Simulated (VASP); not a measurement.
# Hf2InC under strain, part 4 of 4

Aim: follow the pressure of Hf2InC through compression, expansion and shear. All runs use PBEsol. Left out of this account: 1 further run (self-consistent run: a reference on another mesh). The start is a computed cell from the Materials Project.

VASP 6.6.1; PBEsol; plane waves and PAW (Hf_pv, In_d, C).

Still holding for the runs below: Spin-orbit coupling is off here; with elements this heavy it splits and shifts levels by tenths of an eV or more.

So far, pressure (GPa): step 2 (bands, cell as listed) -2.93; step 3 (cell volume +4.0 %) -8.35; step 4 (cell volume +8.0 %) -12.7; step 5 (bands, sheared, principal strains -1.0, +0.4, +0.5 %) -2.86; step 6 (cell volume -4.0 %) 3.76.

### 7. Bands, volume times 0.92

The cell is scaled evenly once more. A prediction first. A parabola through the 4 pressures of evenly scaled cells so far, P = -2.91 -151.0 t +304 t² GPa with t = ln(V/V₁) and V₁ the volume at scale 1, gives 11.79 GPa at t = -0.0834.

INCAR

```
SYSTEM = Hf2InC
PREC = Accurate
ENCUT = 520
EDIFF = 1E-06
NELM = 100
ISMEAR = -1
SIGMA = 0.05
LREAL = .FALSE.
ALGO = Normal
GGA = PS
NBANDS = 57
LASPH = .TRUE.
LORBIT = 11
LWAVE = .FALSE.
LCHARG = .FALSE.
KPAR = 8
```

POSCAR

```
Hf2InC
1.0
    3.2193359598      0.0000000000      0.0000000000
   -1.6096679799      2.7880267245      0.0000000000
    0.0000000000      0.0000000000     14.3684325124
Hf In C
4 2 2
Direct
    0.6666666700      0.3333333300      0.5822616500
    0.3333333300      0.6666666700      0.0822616500
    0.3333333300      0.6666666700      0.4177383500
    0.6666666700      0.3333333300      0.9177383500
    0.6666666700      0.3333333300      0.2500000000
    0.3333333300      0.6666666700      0.7500000000
    0.0000000000      0.0000000000      0.5000000000
    0.0000000000      0.0000000000      0.0000000000
```

KPOINTS

```
Automatic mesh
0
Gamma
10 10 2
0 0 0
```

KPOINTS_OPT

```
Line mode
12
Line-mode
Reciprocal
  0.00000000   0.00000000   0.00000000 GAMMA
  0.50000000   0.00000000   0.00000000 M

  0.50000000   0.00000000   0.00000000 M
  0.33333333   0.33333333   0.00000000 K

  0.33333333   0.33333333   0.00000000 K
  0.00000000   0.00000000   0.00000000 GAMMA

  0.00000000   0.00000000   0.00000000 GAMMA
  0.00000000   0.00000000   0.50000000 A

  0.00000000   0.00000000   0.50000000 A
  0.50000000   0.00000000   0.50000000 L

  0.50000000   0.00000000   0.50000000 L
  0.33333333   0.33333333   0.50000000 H

  0.33333333   0.33333333   0.50000000 H
  0.00000000   0.00000000   0.50000000 A

  0.50000000   0.00000000   0.50000000 L
  0.50000000   0.00000000   0.00000000 M

  0.33333333   0.33333333   0.00000000 K
  0.33333333   0.33333333   0.50000000 H
```

The projector-augmented-wave data sets are Hf_pv, In_d and C (PBE family, release 64).

Run with:

```console
$ mpirun -np 8 vasp_std
```

Log:

```text
[... set-up lines as in an earlier step ...]
 entering main loop
       N       E                     dE             d eps       ncg     rms          rms(c)
DAV:   1     0.682109176868E+03    0.68211E+03   -0.34800E+04  3216   0.155E+03
DAV:   2     0.114697821063E+02   -0.67064E+03   -0.62569E+03  3288   0.447E+02
DAV:   3    -0.768477143115E+02   -0.88317E+02   -0.83276E+02  3688   0.141E+02
DAV:   4    -0.827593992835E+02   -0.59117E+01   -0.58152E+01  4280   0.337E+01
DAV:   5    -0.829996214805E+02   -0.24022E+00   -0.23965E+00  4448   0.687E+00    0.126E+02
DAV:   6    -0.731352953827E+02    0.98643E+01   -0.24632E+01  4262   0.216E+01    0.732E+01
DAV:   7    -0.733555038402E+02   -0.22021E+00   -0.69566E+00  3691   0.867E+00    0.205E+01
DAV:   8    -0.732753547098E+02    0.80149E-01   -0.54548E-01  4006   0.310E+00    0.431E+00
DAV:   9    -0.732568213832E+02    0.18533E-01   -0.96316E-02  3908   0.143E+00    0.155E+00
DAV:  10    -0.732560375521E+02    0.78383E-03   -0.17188E-02  4211   0.614E-01    0.563E-01
DAV:  11    -0.732559858022E+02    0.51750E-04   -0.21115E-03  4406   0.225E-01    0.489E-01
DAV:  12    -0.732559612540E+02    0.24548E-04   -0.15853E-04  4093   0.512E-02    0.314E-01
DAV:  13    -0.732559329815E+02    0.28273E-04   -0.24483E-04  3995   0.568E-02    0.104E-01
DAV:  14    -0.732559285823E+02    0.43993E-05   -0.26384E-05  3738   0.190E-02    0.562E-02
DAV:  15    -0.732559268065E+02    0.17758E-05   -0.10937E-05  3490   0.882E-03    0.196E-02
DAV:  16    -0.732559269580E+02   -0.15147E-06   -0.11024E-06  2558   0.386E-03
   1 F= -.73255927E+02 E0= -.73247031E+02  d E =-.177915E-01
 Start KPOINTS_OPT (optional k-point list driver)
k-point batch [1-28\108]
       N       E                     dE             ncg
DAV:   1     0.402516864237E+04   -0.58025E+05     3224
DAV:   2    -0.141750019684E+05   -0.18200E+05     3208
DAV:   3    -0.164434780747E+05   -0.22685E+04     3654
DAV:   4    -0.165904559992E+05   -0.14698E+03     4192
DAV:   5    -0.165966260011E+05   -0.61700E+01     4416
DAV:   6    -0.165968600796E+05   -0.23408E+00     4736
DAV:   7    -0.165968637435E+05   -0.36639E-02     4656
DAV:   8    -0.165968638173E+05   -0.73775E-04     4560
DAV:   9    -0.165968638185E+05   -0.12593E-05     2912
DAV:  10    -0.165968638188E+05   -0.27915E-06     2528
[...]
k-point batch [85-108\108]
       N       E                     dE             ncg
DAV:   1     0.431190305481E+04   -0.65926E+05     2776
DAV:   2    -0.113298948513E+05   -0.15642E+05     2784
DAV:   3    -0.133338517763E+05   -0.20040E+04     3069
DAV:   4    -0.134607951134E+05   -0.12694E+03     3600
DAV:   5    -0.134663948395E+05   -0.55997E+01     3832
DAV:   6    -0.134665348411E+05   -0.14000E+00     4048
DAV:   7    -0.134665372825E+05   -0.24414E-02     3960
DAV:   8    -0.134665373364E+05   -0.53934E-04     3872
DAV:   9    -0.134665373375E+05   -0.11005E-05     2464
DAV:  10    -0.134665373378E+05   -0.24410E-06     2144
```

Wall time 2 min (8 MPI ranks of AMD EPYC 7R43, shared host); peak memory 3.6 GiB; 15 min of CPU time.

From OUTCAR (step 7):

```text
   ENCUT  =  520.0 eV  38.22 Ry    6.18 a.u.   5.99  5.99 26.72*2*pi/ulx,y,z

   NELECT =      74.0000    total number of electrons

 E-fermi :   7.1085

 k-point     1 :       0.0000    0.0000    0.0000
  band No.  band energies     occupation
    ...
     30       4.0621      2.00000
     31       4.0862      2.00000
     32       4.0862      2.00000
     33       4.4242      2.00000
     34       5.3302      2.00000
     35       7.7517      0.00001
     36       8.2339      0.00000
     37       8.4336      0.00000
     38       8.4336      0.00000
     39       8.4477      0.00000
    ...

  Total        9.3386942      9.3386942     10.3578485      0.0000000      0.0000000      0.0000000
  in kB      116.0176629    116.0176629    128.6789512      0.0000000      0.0000000      0.0000000
  external PRESSURE =     120.2380923 kB  Pullay stress =       0.0000000 kB

 POSITION                                       TOTAL-FORCE (eV/Angst)
 -----------------------------------------------------------------------------------
      1.60967      0.92934      8.36619         0.000000      0.000000      0.780897
     -0.00000      1.85868      1.18197        -0.000000     -0.000000      0.780897
     -0.00000      1.85868      6.00225        -0.000000     -0.000000     -0.780897
      1.60967      0.92934     13.18646         0.000000      0.000000     -0.780897
      1.60967      0.92934      3.59211         0.000000     -0.000000      0.000000
     -0.00000      1.85868     10.77632        -0.000000     -0.000000      0.000000
      0.00000      0.00000      7.18422         0.000000     -0.000000      0.000000
      0.00000      0.00000      0.00000        -0.000000     -0.000000      0.000000
 -----------------------------------------------------------------------------------
    total drift:                               -0.000007      0.000004     -0.000000

  FREE ENERGIE OF THE ION-ELECTRON SYSTEM (eV)
  ---------------------------------------------------
  free  energy   TOTEN  =       -73.2559269580 eV

  energy  without entropy=      -73.2381354297  energy(sigma->0) =      -73.24703119

[... 5 parts as in an earlier step ...]

[... 11 further parts left out ...]
```

Numbers from this step:

- free energy (TOTEN): -73.2559 eV
- energy at zero smearing: -73.2470 eV
- Fermi energy: 7.109 eV
- pressure: 12.02 GPa

Electronic bands along the path, in eV, zero at the Fermi level; # counts the bands kept:

```tsv
point	#11	#12	#13	#14	#15	#16	#17	#18
Γ	0.64	1.13	1.33	1.33	1.34	1.34	3.19	3.19
0.55 of the way	-0.91	-0.81	0.21	0.51	1.95	2.31	2.48	2.64
M	-1.82	-1.71	-0.88	-0.86	2.35	3.27	3.43	3.83
0.45 of the way	-1.35	-1.22	-0.91	-0.61	1.27	2.31	2.43	2.52
K	-1.02	-1.02	-1.00	-1.00	-0.04	1.66	1.92	1.92
0.55 of the way	-0.69	-0.45	0.37	0.86	0.93	1.76	2.15	3.24
Γ	0.64	1.13	1.33	1.33	1.34	1.34	3.19	3.19
0.45 of the way	0.72	1.08	1.33	1.33	1.34	1.34	3.22	3.22
A	0.92	0.92	1.33	1.33	1.33	1.33	3.30	3.30
0.55 of the way	-0.87	-0.87	0.34	0.34	2.20	2.20	2.46	2.46
L	-1.75	-1.75	-0.87	-0.87	2.88	2.88	3.56	3.56
0.55 of the way	-1.20	-1.20	-0.63	-0.63	1.24	1.24	2.36	2.36
H	-1.25	-1.25	-0.78	-0.78	0.71	0.71	1.84	1.84
0.55 of the way	-0.59	-0.59	0.63	0.63	1.23	1.23	2.73	2.73
A	0.92	0.92	1.33	1.33	1.33	1.33	3.30	3.30
jump to L	-1.75	-1.75	-0.87	-0.87	2.88	2.88	3.56	3.56
0.55 of the way	-1.80	-1.72	-0.88	-0.86	2.48	3.29	3.33	3.85
M	-1.82	-1.71	-0.88	-0.86	2.35	3.27	3.43	3.83
jump to K	-1.02	-1.02	-1.00	-1.00	-0.04	1.66	1.92	1.92
0.45 of the way	-1.17	-1.17	-0.86	-0.86	0.15	1.35	1.88	1.88
H	-1.25	-1.25	-0.78	-0.78	0.71	0.71	1.84	1.84
```

Of the projections kept (Hf, In, C), the largest for each band there; the rest of the weight can lie on other orbitals:

```tsv
point	#11	#12	#13	#14	#15	#16	#17	#18
Γ	Hf 0.91	Hf 0.98	Hf 0.99	Hf 0.99	Hf 1.00	Hf 1.00	Hf 0.96	Hf 0.96
M	Hf 0.99	Hf 0.96	Hf 0.66	Hf 0.67	Hf 0.80	Hf 0.75	Hf 0.74	Hf 0.69
K	Hf 0.76	Hf 0.76	In 0.56	In 0.56	Hf 0.94	Hf 0.84	Hf 0.73	Hf 0.73
Γ	Hf 0.91	Hf 0.98	Hf 0.99	Hf 0.99	Hf 1.00	Hf 1.00	Hf 0.96	Hf 0.96
A	Hf 0.95	Hf 0.95	Hf 1.00	Hf 1.00	Hf 1.00	Hf 1.00	Hf 0.97	Hf 0.97
L	Hf 0.97	Hf 0.97	Hf 0.67	Hf 0.67	Hf 0.76	Hf 0.76	Hf 0.73	Hf 0.73
```

Force by atom:

```tsv
atom	x (eV/Å)	y (eV/Å)	z (eV/Å)	size
Hf1	0.000	0.000	0.781	0.781
Hf2	0.000	0.000	0.781	0.781
Hf3	0.000	0.000	-0.781	0.781
Hf4	0.000	0.000	-0.781	0.781
In5	0.000	0.000	0.000	0.000
In6	0.000	0.000	0.000	0.000
C7	0.000	0.000	0.000	0.000
C8	0.000	0.000	0.000	0.000
```

 The pressure is 12.02 GPa. The parabola predicted 11.79 GPa, -0.23 GPa off.

### 8. Bands, atoms displaced by up to 0.05 Å

The atoms are moved off their sites at random, as a crude picture of disorder.

INCAR is that of step 7.

POSCAR

```
Hf2InC
1.0
    3.3100688318      0.0000000000      0.0000000000
   -1.6550344159      2.8666036966      0.0000000000
    0.0000000000      0.0000000000     14.7733884300
Hf In C
4 2 2
Direct
    0.6674220000      0.3260770000      0.5827670000
    0.3376510000      0.6649460000      0.0845290000
    0.3350750000      0.6638960000      0.4190360000
    0.6603960000      0.3176760000      0.9174900000
    0.6768150000      0.3405010000      0.2501200000
    0.3447430000      0.6791460000      0.7522420000
    0.0067560000      0.0022450000      0.5013830000
   -0.0024300000     -0.0001640000     -0.0008650000
```

KPOINTS is that of step 7.

KPOINTS_OPT is that of step 7.

Run with:

```console
$ mpirun -np 8 vasp_std
```

Log:

```text
[... set-up lines as in an earlier step ...]
 entering main loop
       N       E                     dE             d eps       ncg     rms          rms(c)
DAV:   1     0.661241806493E+03    0.66124E+03   -0.34535E+04 11904   0.151E+03
DAV:   2     0.602577111857E+01   -0.65522E+03   -0.61228E+03 12072   0.433E+02
DAV:   3    -0.768302666467E+02   -0.82856E+02   -0.78009E+02 13876   0.136E+02
DAV:   4    -0.825344837977E+02   -0.57042E+01   -0.56073E+01 16024   0.326E+01
DAV:   5    -0.827754225577E+02   -0.24094E+00   -0.24044E+00 16512   0.677E+00    0.109E+02
DAV:   6    -0.734333917182E+02    0.93420E+01   -0.24352E+01 15767   0.201E+01    0.640E+01
DAV:   7    -0.736014716962E+02   -0.16808E+00   -0.67729E+00 13873   0.895E+00    0.187E+01
DAV:   8    -0.735870617572E+02    0.14410E-01   -0.15114E+00 15461   0.424E+00    0.426E+00
DAV:   9    -0.736545216817E+02   -0.67460E-01   -0.25879E+00 16374   0.404E+00    0.370E+00
DAV:  10    -0.735016114795E+02    0.15291E+00   -0.78065E-01 16644   0.229E+00    0.151E+00
DAV:  11    -0.735014691261E+02    0.14235E-03   -0.15469E-01 15900   0.131E+00    0.682E-01
DAV:  12    -0.734977687365E+02    0.37004E-02   -0.45827E-02 15535   0.688E-01    0.555E-01
DAV:  13    -0.734976470463E+02    0.12169E-03   -0.37281E-03 14813   0.224E-01    0.472E-01
DAV:  14    -0.734976003679E+02    0.46678E-04   -0.62182E-04 15424   0.105E-01    0.257E-01
DAV:  15    -0.734975204197E+02    0.79948E-04   -0.67753E-04 16871   0.117E-01    0.980E-02
DAV:  16    -0.734975207190E+02   -0.29928E-06   -0.10546E-04 14168   0.445E-02    0.737E-02
DAV:  17    -0.734975214113E+02   -0.69224E-06   -0.68382E-06 14527   0.117E-02
   1 F= -.73497521E+02 E0= -.73488135E+02  d E =-.187734E-01
 Start KPOINTS_OPT (optional k-point list driver)
k-point batch [1-104\108]
       N       E                     dE             ncg
DAV:   1     0.806739322885E+04   -0.18080E+06    11920
DAV:   2    -0.587806922319E+05   -0.66848E+05    11992
DAV:   3    -0.670100561494E+05   -0.82294E+04    13890
DAV:   4    -0.675580211059E+05   -0.54796E+03    15536
DAV:   5    -0.675820312010E+05   -0.24010E+02    16680
DAV:   6    -0.675828021099E+05   -0.77091E+00    17683
DAV:   7    -0.675828163506E+05   -0.14241E-01    17311
DAV:   8    -0.675828166592E+05   -0.30858E-03    17051
DAV:   9    -0.675828166648E+05   -0.55905E-05    11182
DAV:  10    -0.675828166659E+05   -0.10500E-05     9470
DAV:  11    -0.675828166663E+05   -0.47720E-06     8773
k-point batch [105-108\108]
       N       E                     dE             ncg
DAV:   1     0.189027887514E+06   -0.11395E+05      456
DAV:   2     0.186500682841E+06   -0.25272E+04      456
DAV:   3     0.186188472388E+06   -0.31221E+03      508
DAV:   4     0.186167688065E+06   -0.20784E+02      584
DAV:   5     0.186166651365E+06   -0.10367E+01      624
DAV:   6     0.186166611157E+06   -0.40208E-01      704
DAV:   7     0.186166610693E+06   -0.46400E-03      656
DAV:   8     0.186166610678E+06   -0.14475E-04      664
DAV:   9     0.186166610678E+06   -0.28516E-06      384
```

Wall time 4.6 min (8 MPI ranks); peak memory 8.9 GiB.

From OUTCAR (step 8):

```text
   NELECT =      74.0000    total number of electrons

 E-fermi :   6.4025

 k-point     1 :       0.0000    0.0000    0.0000
  band No.  band energies     occupation
    ...
     30       3.5204      2.00000
     31       3.6427      2.00000
     32       3.6626      2.00000
     33       3.7205      2.00000
     34       4.7170      2.00000
     35       6.8508      0.00026
     36       7.4210      0.00000
     37       7.6184      0.00000
     38       7.6310      0.00000
     39       7.6730      0.00000
    ...

  Total       -2.7341012     -2.7558544     -2.5832458     -0.0053758     -0.2408729     -0.1379987
  in kB      -31.2493053    -31.4979334    -29.5251092     -0.0614427     -2.7530473     -1.5772504
  external PRESSURE =     -30.7574493 kB  Pullay stress =       0.0000000 kB

 POSITION                                       TOTAL-FORCE (eV/Angst)
 -----------------------------------------------------------------------------------
      1.66954      0.93473      8.60944         0.023740      0.262511      0.108910
      0.01714      1.90614      1.24878        -0.179490     -0.016490     -0.798203
      0.01035      1.90313      6.19058         0.076083      0.103806      0.003816
      1.66019      0.91065     13.55444        -0.073443      0.463383      0.507904
      1.67676      0.97608      3.69512        -0.020588     -0.048900      0.187056
      0.01711      1.94684     11.11316        -0.015783     -0.129603     -0.266405
      0.01865      0.00644      7.40713        -0.093441     -0.299944     -0.096533
      1.64726      2.86613     14.76061         0.282921     -0.334763      0.353456
 -----------------------------------------------------------------------------------
    total drift:                               -0.000304      0.000118     -0.000969

  FREE ENERGIE OF THE ION-ELECTRON SYSTEM (eV)
  ---------------------------------------------------
  free  energy   TOTEN  =       -73.4975214113 eV

  energy  without entropy=      -73.4787479727  energy(sigma->0) =      -73.48813469

[... 5 parts as in an earlier step ...]

[... 12 further parts left out ...]
```

This step gave:

| Property | Result |
| --- | --- |
| electronic steps | 17 |
| irreducible k points | 104 |
| symmetry operations | 1 |
| free energy (TOTEN) | -73.4975 eV |
| energy at zero smearing | -73.4881 eV |
| Fermi energy | 6.402 eV |
| pressure | -3.076 GPa |

Electronic bands along the path, in eV, zero at the Fermi level; # counts the bands kept:

```tsv
point	#11	#12	#13	#14	#15	#16	#17	#18
Γ	0.45	1.02	1.22	1.23	1.27	1.31	2.84	2.94
0.55 of the way	-0.84	-0.73	0.18	0.42	1.78	2.13	2.24	2.44
M	-1.67	-1.57	-0.94	-0.90	2.03	2.98	3.07	3.35
0.45 of the way	-1.30	-1.09	-0.94	-0.60	1.14	2.09	2.16	2.25
K	-1.04	-1.03	-1.01	-1.00	-0.02	1.51	1.70	1.76
0.45 of the way	-0.90	-0.22	0.04	0.36	0.61	1.43	2.20	2.29
Γ	0.45	1.02	1.22	1.23	1.27	1.31	2.84	2.94
0.45 of the way	0.54	0.97	1.22	1.23	1.27	1.31	2.86	2.96
A	0.70	0.87	1.22	1.23	1.27	1.31	2.90	2.99
0.55 of the way	-0.80	-0.76	0.28	0.29	1.95	2.02	2.24	2.29
L	-1.61	-1.59	-0.94	-0.90	2.51	2.56	3.21	3.28
0.45 of the way	-1.22	-1.21	-0.74	-0.68	1.39	1.50	2.32	2.36
H	-1.21	-1.20	-0.84	-0.83	0.60	0.72	1.65	1.69
0.55 of the way	-0.54	-0.48	0.59	0.61	1.09	1.16	2.46	2.50
A	0.70	0.87	1.22	1.23	1.27	1.31	2.90	2.99
jump to L	-1.61	-1.59	-0.94	-0.90	2.51	2.56	3.21	3.28
0.45 of the way	-1.64	-1.58	-0.94	-0.90	2.20	2.88	3.07	3.37
M	-1.67	-1.57	-0.94	-0.90	2.03	2.98	3.07	3.35
jump to K	-1.04	-1.03	-1.01	-1.00	-0.02	1.51	1.70	1.76
0.45 of the way	-1.15	-1.13	-0.91	-0.89	0.15	1.25	1.68	1.73
H	-1.21	-1.20	-0.84	-0.83	0.60	0.72	1.65	1.69
```

Of the projections kept (Hf, In, C), the largest for each band there; the rest of the weight can lie on other orbitals:

```tsv
point	#11	#12	#13	#14	#15	#16	#17	#18
Γ	Hf 0.90	Hf 0.98	Hf 1.00	Hf 1.00	Hf 1.00	Hf 1.00	Hf 0.96	Hf 0.97
M	Hf 0.99	Hf 0.96	Hf 0.67	Hf 0.67	Hf 0.82	Hf 0.77	Hf 0.76	Hf 0.71
K	In 0.51	Hf 0.66	Hf 0.60	Hf 0.61	Hf 0.95	Hf 0.85	Hf 0.74	Hf 0.74
Γ	Hf 0.90	Hf 0.98	Hf 1.00	Hf 1.00	Hf 1.00	Hf 1.00	Hf 0.96	Hf 0.97
A	Hf 0.94	Hf 0.95	Hf 1.00	Hf 1.00	Hf 1.00	Hf 1.00	Hf 0.97	Hf 0.98
L	Hf 0.97	Hf 0.96	Hf 0.67	Hf 0.67	Hf 0.78	Hf 0.78	Hf 0.76	Hf 0.74
```

Force by atom:

```tsv
atom	x (eV/Å)	y (eV/Å)	z (eV/Å)	size
Hf1	0.024	0.263	0.109	0.285
Hf2	-0.179	-0.016	-0.798	0.818
Hf3	0.076	0.104	0.004	0.129
Hf4	-0.073	0.463	0.508	0.691
In5	-0.021	-0.049	0.187	0.194
In6	-0.016	-0.130	-0.266	0.297
C7	-0.093	-0.300	-0.097	0.329
C8	0.283	-0.335	0.353	0.563
```

 The pressure is -3.08 GPa, and the symmetry operations fall from 24 to 1.

### 9. The runs together

| cell | mesh | pressure (GPa) | gap (eV) |
| --- | --- | --- | --- |
| cell as listed | 10×10×2 | -2.93 | none |
| volume times 1.04 | 10×10×2 | -8.35 | none |
| volume times 1.08 | 10×10×2 | -12.74 | none |
| sheared, principal strains -1.0, +0.4, +0.5 % | 10×10×2 | -2.86 | none |
| volume times 0.96 | 10×10×2 | 3.76 | none |
| volume times 0.92 | 10×10×2 | 12.02 | none |
| atoms displaced by up to 0.05 Å | 10×10×2 | -3.08 | none |

### 10. Summary of results

| Quantity | Value |
| --- | --- |
| pressure, cell as listed | -2.93 GPa |
| pressure, volume times 1.04 | -8.35 GPa |
| pressure, volume times 1.08 | -12.7 GPa |
| pressure, sheared, principal strains -1.0, +0.4, +0.5 % | -2.86 GPa |
| pressure, volume times 0.96 | 3.76 GPa |
| pressure, volume times 0.92 | 12.0 GPa |
| pressure, atoms displaced by up to 0.05 Å | -3.08 GPa |
| bulk modulus at the listed volume, shape and positions held | 152 GPa |

In words: The slope of pressure against ln V at the listed volume gives a bulk modulus of 152 GPa at fixed shape and positions, an upper bound since the atoms bear forces. The atoms were not relaxed in the changed cells. Spin-orbit coupling is left out, and with elements this heavy it would split and shift bands near the Fermi level.

[Lines on the potential files, build, host, timing and source positions are cut from VASP's logs without a mark.]

[Logs are printed without paths, hosts, clocks, repeated set-up lines and the standing remarks that a program may print on its own settings, such as how far it seeks lower states.]

[Hosts, paths, dates, database ids (printed as entryN), source tags and the programs' standing remarks are cut or masked in the printed files.]

[A measured line is paired with the nearest computed mode of its activity, which favours agreement.]

[In band tables of VASP the shares of atoms and orbitals are scaled to a sum of 1 inside the atoms' spheres.]
